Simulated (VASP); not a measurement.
# RbBa3 (Fm-3m) in VASP: further runs

One crystal, RbBa3, is run at these levels: PBEsol; tasks: single point, relaxation of cell and atoms.

Program: VASP 6.6.1. These are calculated values, not measurements. Logs are shortened: lines on timing, memory, paths and dates and some standing lists are left out, and cuts for length are marked.

## 1. The crystal as given

It takes space group Fm-3m (No. 225, cubic). The conventional cell has a = 10.108 Å, b = 10.108 Å, c = 10.108 Å, α = 90.00°, β = 90.00°, γ = 90.00°. Around Rb (site symmetry m-3m) lie 8 Ba at 4.38 Å. Around Ba (site symmetry -43m) lie 4 Rb at 4.38 Å and 4 Ba at 4.38 Å. Ba (site symmetry m-3m) is surrounded by 8 Ba at 4.38 Å.

The cell comes from a database or a generator and needn't be the stable form of this composition.

## 2. Single point, PBEsol

File INCAR:

```
  ALGO = Normal
  EDIFF = 1E-7
  ENCUT = 520
  GGA = PS
  ISIF = 2
  ISMEAR = 0
  LASPH = True
  LCHARG = True
  LELF = True
  LREAL = False
  LVHAR = True
  LWAVE = False
  NBANDS = 28
  NELM = 80
  PREC = Accurate
  SIGMA = 0.1
```

File KPOINTS:

```
k-points
0
Gamma
  4 4 4
```

File POSCAR:

```
RbBa3
1.0
    0.0000000000      5.0539155204      5.0539155204
    5.0539155204      0.0000000000      5.0539155204
    5.0539155204      5.0539155204      0.0000000000
Rb Ba
1 3
Direct
    0.0000000000      0.0000000000      0.0000000000
    0.2500000000      0.2500000000      0.2500000000
    0.7500000000      0.7500000000      0.7500000000
    0.5000000000      0.5000000000      0.5000000000
```

Potentials or basis: VASP PAW PBE potentials, release 64 (Rb_sv, Ba_sv).

Started as:

```console
> cat potpaw_PBE.64/Rb_sv/POTCAR potpaw_PBE.64/Ba_sv/POTCAR > POTCAR
> mpirun -np 1 vasp_std > vasp.out
```

OUTCAR:

```text
EDIFF = 1E-7
   ENCUT = 520
   GGA = PS
   ISIF = 2
   ISMEAR = 0
   LASPH = True
   LREAL = False
   NELM = 80
   PREC = Accurate

 ion  position               nearest neighbor table
   1  0.000  0.000  0.000-   3 4.38   3 4.38   3 4.38   2 4.38   3 4.38   2 4.38   2 4.38   2 4.38
                             4 5.05   4 5.05   4 5.05   4 5.05   4 5.05   4 5.05
   2  0.250  0.250  0.250-   1 4.38   1 4.38   1 4.38   1 4.38   4 4.38   4 4.38   4 4.38   4 4.38

   3  0.750  0.750  0.750-   4 4.38   4 4.38   4 4.38   1 4.38   4 4.38   1 4.38   1 4.38   1 4.38

   4  0.500  0.500  0.500-   2 4.38   2 4.38   2 4.38   2 4.38   3 4.38   3 4.38   3 4.38   3 4.38
                             1 5.05   1 5.05   1 5.05   1 5.05   1 5.05   1 5.05

  LATTYP: Found a face centered cubic cell.
 ALAT       =    10.1078310408

  Lattice vectors:

 A1 = (   0.0000000000,   5.0539155204,   5.0539155204)
 A2 = (   5.0539155204,   0.0000000000,   5.0539155204)
 A3 = (   5.0539155204,   5.0539155204,   0.0000000000)

Analysis of symmetry for initial positions (statically):
=====================================================================
 Subroutine PRICEL returns:
 Original cell was already a primitive cell.

 Routine SETGRP: Setting up the symmetry group for a
 face centered cubic supercell.

 Subroutine GETGRP returns: Found 48 space group operations
 (whereof 48 operations were pure point group operations)
 out of a pool of 48 trial point group operations.

The static configuration has the point symmetry O_h .

Analysis of symmetry for dynamics (positions and initial velocities):
=====================================================================
 Subroutine PRICEL returns:
 Original cell was already a primitive cell.

 Routine SETGRP: Setting up the symmetry group for a
 face centered cubic supercell.

 Subroutine GETGRP returns: Found 48 space group operations
 (whereof 48 operations were pure point group operations)
 out of a pool of 48 trial point group operations.

The dynamic configuration has the point symmetry O_h .

 Subroutine INISYM returns: Found 48 space group operations
 (whereof 48 operations are pure point group operations),
 and found     1 'primitive' translations

----------------------------------------------------------------------------------------

                                     Primitive cell

  volume of cell :     258.1748

  direct lattice vectors                    reciprocal lattice vectors
     0.000000000  5.053915520  5.053915520    -0.098933193  0.098933193  0.098933193
     5.053915520  0.000000000  5.053915520     0.098933193 -0.098933193  0.098933193
     5.053915520  5.053915520  0.000000000     0.098933193  0.098933193 -0.098933193

  length of vectors
     7.147315872  7.147315872  7.147315872     0.171357317  0.171357317  0.171357317

  position of ions in fractional coordinates (direct lattice)
     0.000000000  0.000000000  0.000000000
     0.250000000  0.250000000  0.250000000
     0.750000000  0.750000000  0.750000000
     0.500000000  0.500000000  0.500000000

  ion indices of the primitive-cell ions
   primitive index   ion index
                 1           1
                 2           2
                 3           3
                 4           4

----------------------------------------------------------------------------------------

 KPOINTS: k-points

Automatic generation of k-mesh.
 Grid dimensions read from file:
 generate k-points for:    4    4    4

 Generating k-lattice:

  Cartesian coordinates                     Fractional coordinates (reciprocal lattice)
    -0.024733298  0.024733298  0.024733298     0.250000000  0.000000000  0.000000000
     0.024733298 -0.024733298  0.024733298     0.000000000  0.250000000  0.000000000
     0.024733298  0.024733298 -0.024733298     0.000000000  0.000000000  0.250000000

  Length of vectors
     0.042839329  0.042839329  0.042839329

  Shift w.r.t. Gamma in fractional coordinates (k-lattice)
     0.000000000  0.000000000  0.000000000

 Subroutine IBZKPT returns following result:
 ===========================================

 Found      8 irreducible k-points:

 Following reciprocal coordinates:
            Coordinates               Weight
  0.000000  0.000000  0.000000      1.000000
  0.250000  0.000000  0.000000      8.000000
  0.500000  0.000000  0.000000      4.000000
  0.250000  0.250000  0.000000      6.000000
  0.500000  0.250000  0.000000     24.000000
 -0.250000  0.250000  0.000000     12.000000
  0.500000  0.500000  0.000000      3.000000
 -0.250000  0.500000  0.250000      6.000000
   k-points           NKPTS =      8   k-points in BZ     NKDIM =      8   number of bands    NBANDS=     28
   number of dos      NEDOS =    301   number of ions     NIONS =      4
   total plane-waves  NPLWV = 157464
   dimension x,y,z NGX =    54 NGY =   54 NGZ =   54
   dimension x,y,z NGXF=   108 NGYF=  108 NGZF=  108
   ions per type =               1   3
   NGX,Y,Z   is equivalent  to a cutoff of  12.56, 12.56, 12.56 a.u.
   NGXF,Y,Z  is equivalent  to a cutoff of  25.12, 25.12, 25.12 a.u.
 SYSTEM =  unknown system
   PREC   = accura    normal or accurate (medium, high low for compatibility)
   ISTART =      0    job   : 0-new  1-cont  2-samecut
   ICHARG =      2    charge: 1-file 2-atom 10-const
   ISPIN  =      1    spin polarized calculation?
   LNONCOLLINEAR =      F non collinear calculations
   LSORBIT =      F    spin-orbit coupling
   LASPH  =      T    aspherical Exc in radial PAW
   ENCUT  =  520.0 eV  38.22 Ry    6.18 a.u.  13.29 13.29 13.29*2*pi/ulx,y,z
   NELM   =     80;   NELMIN=  2; NELMDL= -5     # of ELM steps
   EDIFF  = 0.1E-06   stopping-criterion for ELM
   LREAL  =      F    real-space projection
   EDIFFG = 0.1E-05   stopping-criterion for IOM
   NSW    =      0    number of steps for IOM
   IBRION =     -1    ionic relax: 0-MD 1-quasi-New 2-CG
   NFREE  =      0    steps in history (QN), initial steepest desc. (CG)
   ISIF   =      2    stress and relaxation
   ISYM   =      2    0-nonsym 1-usesym 2-fastsym
   POTIM  = 0.5000    time-step for ionic-motion
   TEBEG  =    0.0;   TEEND  =   0.0 temperature during run
   PSTRESS=    0.0 pullay stress
   NELECT =      39.0000    total number of electrons
   NUPDOWN=      -1.0000    fix difference up-down
   EMIN   =  10.00;   EMAX   =-10.00  energy-range for DOS
   EFERMI =   0.00;   METHOD = LEGACY
   ISMEAR =     0;   SIGMA  =   0.10  broadening in eV -4-tet -1-fermi 0-gaus
   EFERMI_NEDOS =   21; number of points for ismear=-14 and -15
   IALGO  =     38    algorithm
   IMIX   =      4    mixing-type and parameters
     AMIX     =   0.40;   BMIX     =  1.00
     AMIX_MAG =   1.60;   BMIX_MAG =  1.00
  volume/ion in A,a.u.               =      64.54       435.56
  Fermi-wavevector in a.u.,A,eV,Ry     =   0.871883  1.647621 10.342885  0.760181
  Thomas-Fermi vector in A             =   1.991054
   LORBIT       =      0    0 simple, 1 ext, 2 COOP (PROOUT), +10 PAW based schemes
   GGA     = PS    functional components
   LHFCALC =     F    Hartree Fock is set to
   AEXX    =    0.0000 exact exchange contribution
   IVDW    =     0    specifies the selected vdW correction
   LEPSILON=     F    determine dielectric tensor
   LRPA    =     F    only Hartree local field effects (RPA)
 non-spin polarized calculation
 Gauss-broadening in eV      SIGMA  =   0.10
  energy-cutoff  :      520.00
  volume of cell :      258.17
 maximum number of plane-waves:      6982
 NGX is ok and might be reduce to    54
   NGX = 27   NGY = 27   NGZ = 27

 number of electron      39.0000001 magnetization

 Free energy of the ion-electron system (eV)
  ---------------------------------------------------
  ext. energy  EPLUGINS =         0.00000000
  ---------------------------------------------------
  free energy    TOTEN  =        -6.89783569 eV

  energy without entropy =       -6.85187275  energy(sigma->0) =       -6.87485422

 E-fermi :   1.1963     XC(G=0):  -7.2053

 val. band max:        1.1776814810   @ k =   0.2500   0.0000   0.0000
 cond. band min:       1.1995491717   @ k =   0.2500   0.2500   0.0000
 fundamental gap:      0.0218676907
 Fermi energy:         1.1963320084

 k-point     1 :       0.0000    0.0000    0.0000
  band No.  band energies     occupation
      1     -27.8691      2.00000
      2     -27.8570      2.00000
      3     -27.7322      2.00000
      4     -26.6150      2.00000
      5     -13.0574      2.00000
      6     -13.0574      2.00000
[... 20 lines left out ...]
     27       3.5635      0.00000
     28       3.5635      0.00000

 k-point     2 :       0.2500    0.0000    0.0000
  band No.  band energies     occupation
      1     -27.8663      2.00000
      2     -27.8581      2.00000
      3     -27.7338      2.00000
      4     -26.6151      2.00000
      5     -13.0890      2.00000
      6     -13.0837      2.00000
[... 20 lines left out ...]
     27       3.1642      0.00000
     28       3.3605      0.00000

 k-point     3 :       0.5000    0.0000    0.0000
  band No.  band energies     occupation
      1     -27.8619      2.00000
      2     -27.8608      2.00000
      3     -27.7355      2.00000
      4     -26.6152      2.00000
      5     -13.0980      2.00000
      6     -13.0980      2.00000
[... 20 lines left out ...]
     27       2.6378      0.00000
     28       2.6378      0.00000

 k-point     4 :       0.2500    0.2500    0.0000
  band No.  band energies     occupation
      1     -27.8656      2.00000
      2     -27.8582      2.00000
      3     -27.7344      2.00000
      4     -26.6151      2.00000
      5     -13.1153      2.00000
      6     -13.1153      2.00000
[... 20 lines left out ...]
     27       3.2707      0.00000
     28       3.6121      0.00000

 k-point     5 :       0.5000    0.2500    0.0000
  band No.  band energies     occupation
      1     -27.8622      2.00000
      2     -27.8599      2.00000
      3     -27.7361      2.00000
      4     -26.6152      2.00000
      5     -13.1273      2.00000
      6     -13.1201      2.00000
[... 20 lines left out ...]
     27       2.7709      0.00000
     28       3.0702      0.00000

 k-point     6 :      -0.2500    0.2500    0.0000
  band No.  band energies     occupation
      1     -27.8632      2.00000
      2     -27.8595      2.00000
      3     -27.7355      2.00000
      4     -26.6152      2.00000
      5     -13.1097      2.00000
      6     -13.1028      2.00000
[... 20 lines left out ...]
     27       2.7919      0.00000
     28       3.2551      0.00000

 k-point     7 :       0.5000    0.5000    0.0000
  band No.  band energies     occupation
      1     -27.8620      2.00000
      2     -27.8595      2.00000
      3     -27.7367      2.00000
      4     -26.6153      2.00000
      5     -13.1482      2.00000
      6     -13.1482      2.00000
[... 20 lines left out ...]
     27       3.0098      0.00000
     28       3.0098      0.00000

 k-point     8 :      -0.2500    0.5000    0.2500
  band No.  band energies     occupation
      1     -27.8607      2.00000
      2     -27.8607      2.00000
      3     -27.7367      2.00000
      4     -26.6153      2.00000
      5     -13.1464      2.00000
      6     -13.0825      2.00000
[... 20 lines left out ...]
     27       2.5492      0.00000
     28       3.1403      0.00000

------------------------ aborting loop because EDIFF is reached ----------------------------------------

  FORCE on cell =-STRESS in cart. coord.  units (eV):
  Direction    XX          YY          ZZ          XY          YZ          ZX
  --------------------------------------------------------------------------------------
  -------------------------------------------------------------------------------------
  Total        0.0439011      0.0439011      0.0439011      0.0000000      0.0000000     -0.0000000
  in kB        0.2724404      0.2724404      0.2724404      0.0000000      0.0000000     -0.0000000
  external PRESSURE =       0.2724404 kB  Pullay stress =       0.0000000 kB

 VOLUME and BASIS-vectors are now :
 -----------------------------------------------------------------------------
  energy-cutoff  :      520.00
  volume of cell :      258.17
      direct lattice vectors                 reciprocal lattice vectors
     0.000000000  5.053915520  5.053915520    -0.098933193  0.098933193  0.098933193
     5.053915520  0.000000000  5.053915520     0.098933193 -0.098933193  0.098933193
     5.053915520  5.053915520  0.000000000     0.098933193  0.098933193 -0.098933193

 POSITION                                       TOTAL-FORCE (eV/Angst)
 -----------------------------------------------------------------------------------
      0.00000      0.00000      0.00000         0.000000     -0.000000     -0.000000
      2.52696      2.52696      2.52696         0.000000      0.000000      0.000000
      7.58087      7.58087      7.58087        -0.000000     -0.000000      0.000000
      5.05392      5.05392      5.05392         0.000000     -0.000000     -0.000000
 -----------------------------------------------------------------------------------
    total drift:                                0.000000      0.000000     -0.000000

  FREE ENERGIE OF THE ION-ELECTRON SYSTEM (eV)
  ---------------------------------------------------
  free  energy   TOTEN  =        -6.8978356943 eV

  energy  without entropy=       -6.8518727536  energy(sigma->0) =       -6.87485422
```

It took 48 s on 1 thread of AMD EPYC 9R45 (Zen 5), shared host; peak memory 0.38 GiB.

Results:

```
Free energy            : -6.8978 eV
Pressure               : 0.0 GPa
Band gap on the k mesh : none (metal or under the smearing width)
```

Caveat: the PAW data sets were made with another functional, which shifts forces and pressure a little.

(Continued in part 2 of 2.)
